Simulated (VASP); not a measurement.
# CaF2 (Fluorite): F into a neighbouring F vacancy, part 4 of 6

Aim: the barrier for one hop in CaF2 (Fluorite): F into a neighbouring F vacancy. The start is a cell from a database of measured crystal structures.

VASP 6.6.1; PBEsol; plane waves and PAW (Ca_pv, F).

So far. Step 2 (Relax the host): The run ended after 3 ionic steps, 0.007 eV below its first step, once forces and stress met EDIFFG = -0.02. Step 3 (Relax the start): The run ended after 12 ionic steps, 1.248 eV below its first step, once the forces on the free atoms met EDIFFG = -0.05.

### 4. Relax the end (continued)

OUTCAR, selected parts (step 4):

```text
NELECT = 256

 ion  position               nearest neighbor table
   1  0.995  1.000  0.001-  23 2.32  27 2.33  26 2.34  20 2.35  24 2.35  30 2.35  21 2.36  17 2.40
                             7 3.77   5 3.80   8 3.80  10 3.80   4 3.82   3 3.82   6 3.82   4 3.83
   2  0.995  0.002  0.336-  31 2.28  18 2.29  22 2.31  21 2.32  15 2.36  24 2.38  28 2.39   9 3.78
                            11 3.79   3 3.80   8 3.82   4 3.83   5 3.83   5 3.83   6 3.83   8 3.84
   3  0.001  0.002  0.666-  16 2.31  19 2.32  26 2.33  29 2.34  32 2.35  23 2.35  22 2.36   6 3.80
                             2 3.80  12 3.82   9 3.82   1 3.82   8 3.82   9 3.83   5 3.84  12 3.84
   4  0.999  0.499  0.001-  20 2.33  14 2.34  18 2.35  23 2.36  33 2.37  29 2.37  24 2.37  27 2.38
                             7 3.80  10 3.82  11 3.82   5 3.82   1 3.82  12 3.82   2 3.83   6 3.83
   5  0.998  0.504  0.332-  27 2.27  21 2.31  28 2.32  34 2.34  19 2.37  18 2.38  25 2.39   8 3.78
                             1 3.80  11 3.82   4 3.82   2 3.83  10 3.83   2 3.83   6 3.84   3 3.84
   6  0.990  0.501  0.670-  20 2.30  19 2.31  35 2.32  22 2.33  26 2.36  28 2.36  29 2.38  13 2.39
                            10 3.77   9 3.78   3 3.80  12 3.80   1 3.82   4 3.83   2 3.83   5 3.84
   7  0.502  0.995  0.005-  33 2.27  30 2.30  15 2.32  24 2.33  23 2.33  17 2.37  14 2.39  32 2.42
                             1 3.77   8 3.77  11 3.79   4 3.80  10 3.83  10 3.83   2 3.84   4 3.86
   8  0.502  0.995  0.334-  15 2.33  34 2.34  21 2.35  16 2.36  31 2.36  30 2.37  25 2.37   7 3.77
                             5 3.78   1 3.80  12 3.81   2 3.82  11 3.82   3 3.82   9 3.83  11 3.83
   9  0.501  0.001  0.665-  35 2.32  17 2.33  31 2.34  22 2.34  16 2.35  13 2.36  32 2.36  26 2.37
                             2 3.78   6 3.78  11 3.81  12 3.81   3 3.82   8 3.83   3 3.83  12 3.84
  10  0.501  0.498  0.000-  30 2.29  25 2.32  35 2.33  14 2.34  20 2.36  33 2.36  17 2.37  27 2.39
                             6 3.77   1 3.80  11 3.81   4 3.82   7 3.83   5 3.83   7 3.83   4 3.84
  11  0.499  0.497  0.333-  25 2.31  33 2.34  18 2.34  34 2.35  28 2.35  15 2.35  31 2.36  13 2.36
                             7 3.79   2 3.79   9 3.81  10 3.81   5 3.82   4 3.82   8 3.82  12 3.83
  12  0.496  0.500  0.667-  13 2.30  32 2.31  29 2.31  34 2.34  16 2.35  14 2.35  35 2.38  19 2.38
                             6 3.80   8 3.81   9 3.81   3 3.82   4 3.82  11 3.83   3 3.84  10 3.84
  13  0.372  0.378  0.585-  12 2.30   9 2.36  11 2.36   6 2.39
  14  0.373  0.376  0.917-   4 2.34  10 2.34  12 2.35   7 2.39
  15  0.373  0.873  0.252-   7 2.32   8 2.33  11 2.35   2 2.36
  16  0.370  0.876  0.585-   3 2.31  12 2.35   9 2.35   8 2.36
  17  0.379  0.877  0.913-   9 2.33   7 2.37  10 2.37   1 2.40
  18  0.874  0.369  0.251-   2 2.29  11 2.34   4 2.35   5 2.38
  19  0.876  0.373  0.585-   6 2.31   3 2.32   5 2.37  12 2.38
  20  0.878  0.375  0.915-   6 2.30   4 2.33   1 2.35  10 2.36
  21  0.878  0.873  0.253-   5 2.31   2 2.32   8 2.35   1 2.36
  22  0.876  0.874  0.583-   2 2.31   6 2.33   9 2.34   3 2.36
  23  0.875  0.876  0.917-   1 2.32   7 2.33   3 2.35   4 2.36
  24  0.129  0.119  0.083-   7 2.33   1 2.35   4 2.37   2 2.38
  25  0.381  0.374  0.248-  11 2.31  10 2.32   8 2.37   5 2.39
  26  0.123  0.124  0.752-   3 2.33   1 2.34   6 2.36   9 2.37
  27  0.119  0.627  0.089-   5 2.27   1 2.33   4 2.38  10 2.39
[...]
34  0.624  0.621  0.417-   8 2.34  12 2.34   5 2.34  11 2.35
  35  0.619  0.630  0.751-   6 2.32   9 2.32  10 2.33  12 2.38

 Found      4 irreducible k-points:

 E-fermi :  -0.6092

 k-point     1 :       0.0000    0.0000    0.0000
  band No.  band energies     occupation
    ...
    124      -1.0728      2.00000
    125      -1.0718      2.00000
    126      -1.0328      2.00000
    127      -1.0088      2.00000
    128      -0.8688      2.00000
    129       5.9183      0.00000
    130       7.3167      0.00000
    131       7.3529      0.00000
    132       7.4388      0.00000
    133       7.5196      0.00000
    ...

 k-point     2 :       0.5000    0.0000    0.0000
  band No.  band energies     occupation
    ...
    124      -1.0774      2.00000
    125      -1.0552      2.00000
    126      -1.0123      2.00000
    127      -0.9919      2.00000
    128      -0.9647      2.00000
    129       6.5647      0.00000
    130       7.4806      0.00000
    131       7.5721      0.00000
    132       7.6083      0.00000
    133       7.6224      0.00000
    ...

  Total      -32.0134825    -32.0415959    -31.8033564      0.2544329     -0.0091433     -0.0402679
  in kB     -107.7543060   -107.8489331   -107.0470418      0.8563967     -0.0307754     -0.1355380
  external PRESSURE =    -107.5500937 kB  Pullay stress =       0.0000000 kB

 POSITION                                       TOTAL-FORCE (eV/Angst)
 -----------------------------------------------------------------------------------
      8.10192      8.09808      0.03458         0.010047      0.008528     -0.010531
      8.04978      8.04865     10.75854        -0.003985     -0.011525     -0.003278
     10.93252     10.92492     10.71216        -0.003208     -0.003894      0.000500
      2.71321      0.03207      2.68475         0.000245      0.002012     -0.007152
      5.46920      8.04812      8.18782         0.009707     -0.017832      0.016160
      8.11452      5.41416      2.72120         0.006004     -0.000485      0.003894
      0.03760      2.70851      2.68450        -0.002283     -0.004976     -0.002359
      8.04870      5.46927      8.19021        -0.013361     -0.005598      0.001380
      5.42125      8.10701      2.72251        -0.002668      0.010193      0.002049
      2.70593      2.70122      5.39772         0.015044      0.011181     -0.007011
      5.44817      5.44391      5.37398         0.000682      0.007015     -0.006595
      8.11011      8.10181      5.39940        -0.005706     -0.000915      0.008045
      6.76838      6.76246      4.05752         0.005545      0.004253     -0.011254
      9.48372      9.47823      4.07851         0.008529      0.008112      0.009486
      7.00188      4.05623      6.75931        -0.014327     -0.013928      0.007742
      9.48030      6.52366      6.75291         0.014913     -0.000620     -0.003622
     12.14386      9.49972      6.77326        -0.019937      0.011339     -0.002620
      4.05692      6.99817      6.76137        -0.012363     -0.014461     -0.002573
      6.53586      9.47505      6.75462        -0.009754      0.019780     -0.011312
      9.50607     12.13921      6.77130         0.009719     -0.021901      0.003654
      6.73941      6.73749      9.49710         0.007253      0.016679      0.001230
      9.48369      9.47806      9.69978         0.000539      0.002186      0.003314
     12.21374     12.20871      9.40472         0.002178      0.000948     -0.014385
      1.33789      1.33415      1.34278        -0.016519     -0.017270      0.001692
      4.05872      4.05879      3.82625         0.011999     -0.003864      0.008576
      6.78509      6.77892      1.35589         0.003931      0.004972     -0.017183
      4.06539      1.34452      4.07423         0.017018     -0.011447     -0.000548
      6.76535      4.04149      4.05644         0.010815      0.002617      0.002194
      9.48327      6.79356      4.03135         0.005808     -0.000029      0.006685
      1.34806      4.06069      4.07396        -0.012031      0.019713     -0.000616
      4.04237      6.76320      4.05769         0.016020      0.009048      0.000187
      6.80071      9.47489      4.03278        -0.002533      0.013948      0.005507
      4.14621      4.13758      6.67321        -0.016172     -0.005066      0.011592
      6.76307      6.76163      6.78101         0.002078     -0.002134     -0.014269
      9.38653      9.37738      6.84844        -0.023229     -0.016577      0.021421
 -----------------------------------------------------------------------------------
    total drift:                               -0.008676     -0.003277     -0.003069

  FREE ENERGIE OF THE ION-ELECTRON SYSTEM (eV)
  ---------------------------------------------------
  free  energy   TOTEN  =      -212.4019631936 eV

  energy  without entropy=     -212.4019631936  energy(sigma->0) =     -212.40196319

 total charge
# of ion       s       p       d       tot
------------------------------------------
    1        0.186   6.210   0.581   6.977
    2        0.204   6.235   0.654   7.093
    3        0.199   6.227   0.633   7.059
    4        0.177   6.196   0.546   6.918
    5        0.203   6.234   0.651   7.089
    6        0.174   6.191   0.534   6.899
    7        0.177   6.196   0.546   6.919
    8        0.204   6.235   0.653   7.092
    9        0.174   6.191   0.535   6.900
   10        0.175   6.193   0.539   6.907
   11        0.176   6.194   0.545   6.915
   12        0.174   6.192   0.536   6.902
   13        1.767   4.402   0.000   6.168
   14        1.766   4.395   0.000   6.161
   15        1.766   4.390   0.000   6.156
   16        1.766   4.385   0.000   6.151
   17        1.766   4.394   0.000   6.160
   18        1.766   4.390   0.000   6.156
   19        1.766   4.385   0.000   6.151
   20        1.766   4.394   0.000   6.160
   21        1.768   4.412   0.000   6.181
   22        1.766   4.387   0.000   6.152
   23        1.767   4.402   0.000   6.169
   24        1.767   4.400   0.000   6.167
   25        1.766   4.389   0.000   6.155
   26        1.767   4.399   0.000   6.166
   27        1.767   4.398   0.000   6.164
   28        1.767   4.400   0.000   6.167
   29        1.766   4.396   0.000   6.163
   30        1.767   4.398   0.000   6.164
   31        1.767   4.400   0.000   6.167
   32        1.766   4.396   0.000   6.163
   33        1.766   4.389   0.000   6.155
   34        1.767   4.400   0.000   6.166
   35        1.766   4.390   0.000   6.156
--------------------------------------------------
tot         42.850 175.584   6.954 225.388

[... 6 parts as in an earlier step ...]

[... 3 further parts left out ...]
```

Step by step:

```tsv
step	energy less that of the first step (eV)	largest force (eV/Å)
1	0.0000	2.0640
2	-0.6996	0.9991
3	-0.9318	0.5155
4	-1.0714	0.4111
5	-1.2080	0.4164
6	-1.2725	0.3037
7	-1.2822	0.2311
8	-1.3090	0.1422
9	-1.3156	0.1397
10	-1.3222	0.0950
11	-1.3232	0.0775
12	-1.3258	0.0357
```

The atoms that moved most (Å):

```tsv
atom	dx	dy	dz	length
F25	0.022	-0.014	-0.260	0.262
F16	-0.010	-0.232	0.007	0.232
F19	-0.231	-0.017	-0.008	0.232
F18	0.020	0.228	0.037	0.232
F22	0.022	0.007	0.227	0.228
F15	0.226	-0.010	0.015	0.227
Ca3	0.102	0.101	-0.132	0.195
F35	-0.125	-0.077	0.087	0.171
```

The relaxed structure:

```cif
data_structure
_symmetry_space_group_name_H-M 'P 1'
_symmetry_Int_Tables_number 1
_cell_length_a 7.6562
_cell_length_b 7.6562
_cell_length_c 11.4842
_cell_angle_alpha 60.000
_cell_angle_beta 60.000
_cell_angle_gamma 60.000
_cell_volume 476.00
loop_
_atom_site_label
_atom_site_type_symbol
_atom_site_fract_x
_atom_site_fract_y
_atom_site_fract_z
_atom_site_occupancy
Ca1 Ca 0.00284 0.00355 0.99534 1
Ca2 Ca 0.99353 0.99374 0.32879 1
Ca3 Ca 0.98865 0.99005 0.68624 1
Ca4 Ca 0.00033 0.49558 0.00373 1
Ca5 Ca 0.99439 0.51803 0.32815 1
Ca6 Ca 0.00192 0.50072 0.66544 1
Ca7 Ca 0.49461 0.00126 0.00379 1
Ca8 Ca 0.51820 0.99466 0.32804 1
Ca9 Ca 0.49950 0.00339 0.66533 1
Ca10 Ca 0.49809 0.49896 0.00058 1
Ca11 Ca 0.49594 0.49672 0.33976 1
Ca12 Ca 0.49791 0.49944 0.66575 1
F13 F 0.37420 0.37529 0.58329 1
F14 F 0.37618 0.37719 0.91640 1
F15 F 0.35222 0.89633 0.26469 1
F16 F 0.35062 0.89675 0.56961 1
F17 F 0.38136 0.86977 0.91560 1
F18 F 0.89611 0.35282 0.26437 1
F19 F 0.89530 0.35238 0.56993 1
F20 F 0.86857 0.38219 0.91582 1
F21 F 0.87695 0.87731 0.24504 1
F22 F 0.89533 0.89637 0.57028 1
F23 F 0.86813 0.86907 0.92467 1
F24 F 0.12367 0.12436 0.08184 1
F25 F 0.35339 0.35338 0.26422 1
F26 F 0.12466 0.12580 0.75168 1
F27 F 0.12499 0.62758 0.08224 1
F28 F 0.12307 0.62621 0.41564 1
F29 F 0.12391 0.62074 0.75398 1
F30 F 0.62679 0.12573 0.08219 1
F31 F 0.62605 0.12347 0.41548 1
F32 F 0.61944 0.12548 0.75381 1
F33 F 0.61553 0.61712 0.09917 1
F34 F 0.62615 0.62641 0.41522 1
F35 F 0.63166 0.63335 0.73366 1
```

This step gave:

| Item | Value |
| --- | --- |
| electronic cycles | 133 |
| free energy (TOTEN) | -212.4020 eV |
| Fermi energy | -0.6092 eV |
| gap on the k-mesh | 6.787 eV |
| least direct gap on the k-mesh | 6.787 eV |

The run ended after 12 ionic steps, 1.326 eV below its first step, once the forces on the free atoms met EDIFFG = -0.05.

Wall times in the study that this comes from, which may hold more runs than are used here (VASP, PBEsol), all on 6 MPI ranks of AMD EPYC 9R14 (Zen 4), shared host:

| run | formula | atoms | charge | k-mesh | cutoff | runs | wall time |
| --- | --- | --- | --- | --- | --- | --- | --- |
| cell relaxation | CaF2 | 3 | 0 | 6×6×6 | 520 eV | 1 | 10 s |
| relaxation of atoms | Ca12F23 | 35 | +1 | 2×2×1 | 400 eV | 2 | 5.3 min each |
| nudged elastic band | Ca12F23 | 35 | +1 | 2×2×1 | 400 eV | 1 | 9.3 min |

(Continued in part 5 of 6.)

[Lines on the potential files, build, host, timing and source positions are cut from VASP's logs without a mark.]

[Logs are printed without paths, hosts, clocks, repeated set-up lines and the standing remarks that a program may print on its own settings, such as how far it seeks lower states.]

[Hosts, paths, dates, database ids (printed as entryN), source tags and the programs' standing remarks are cut or masked in the printed files.]

[Runs that stopped without an error message from VASP are left out.]
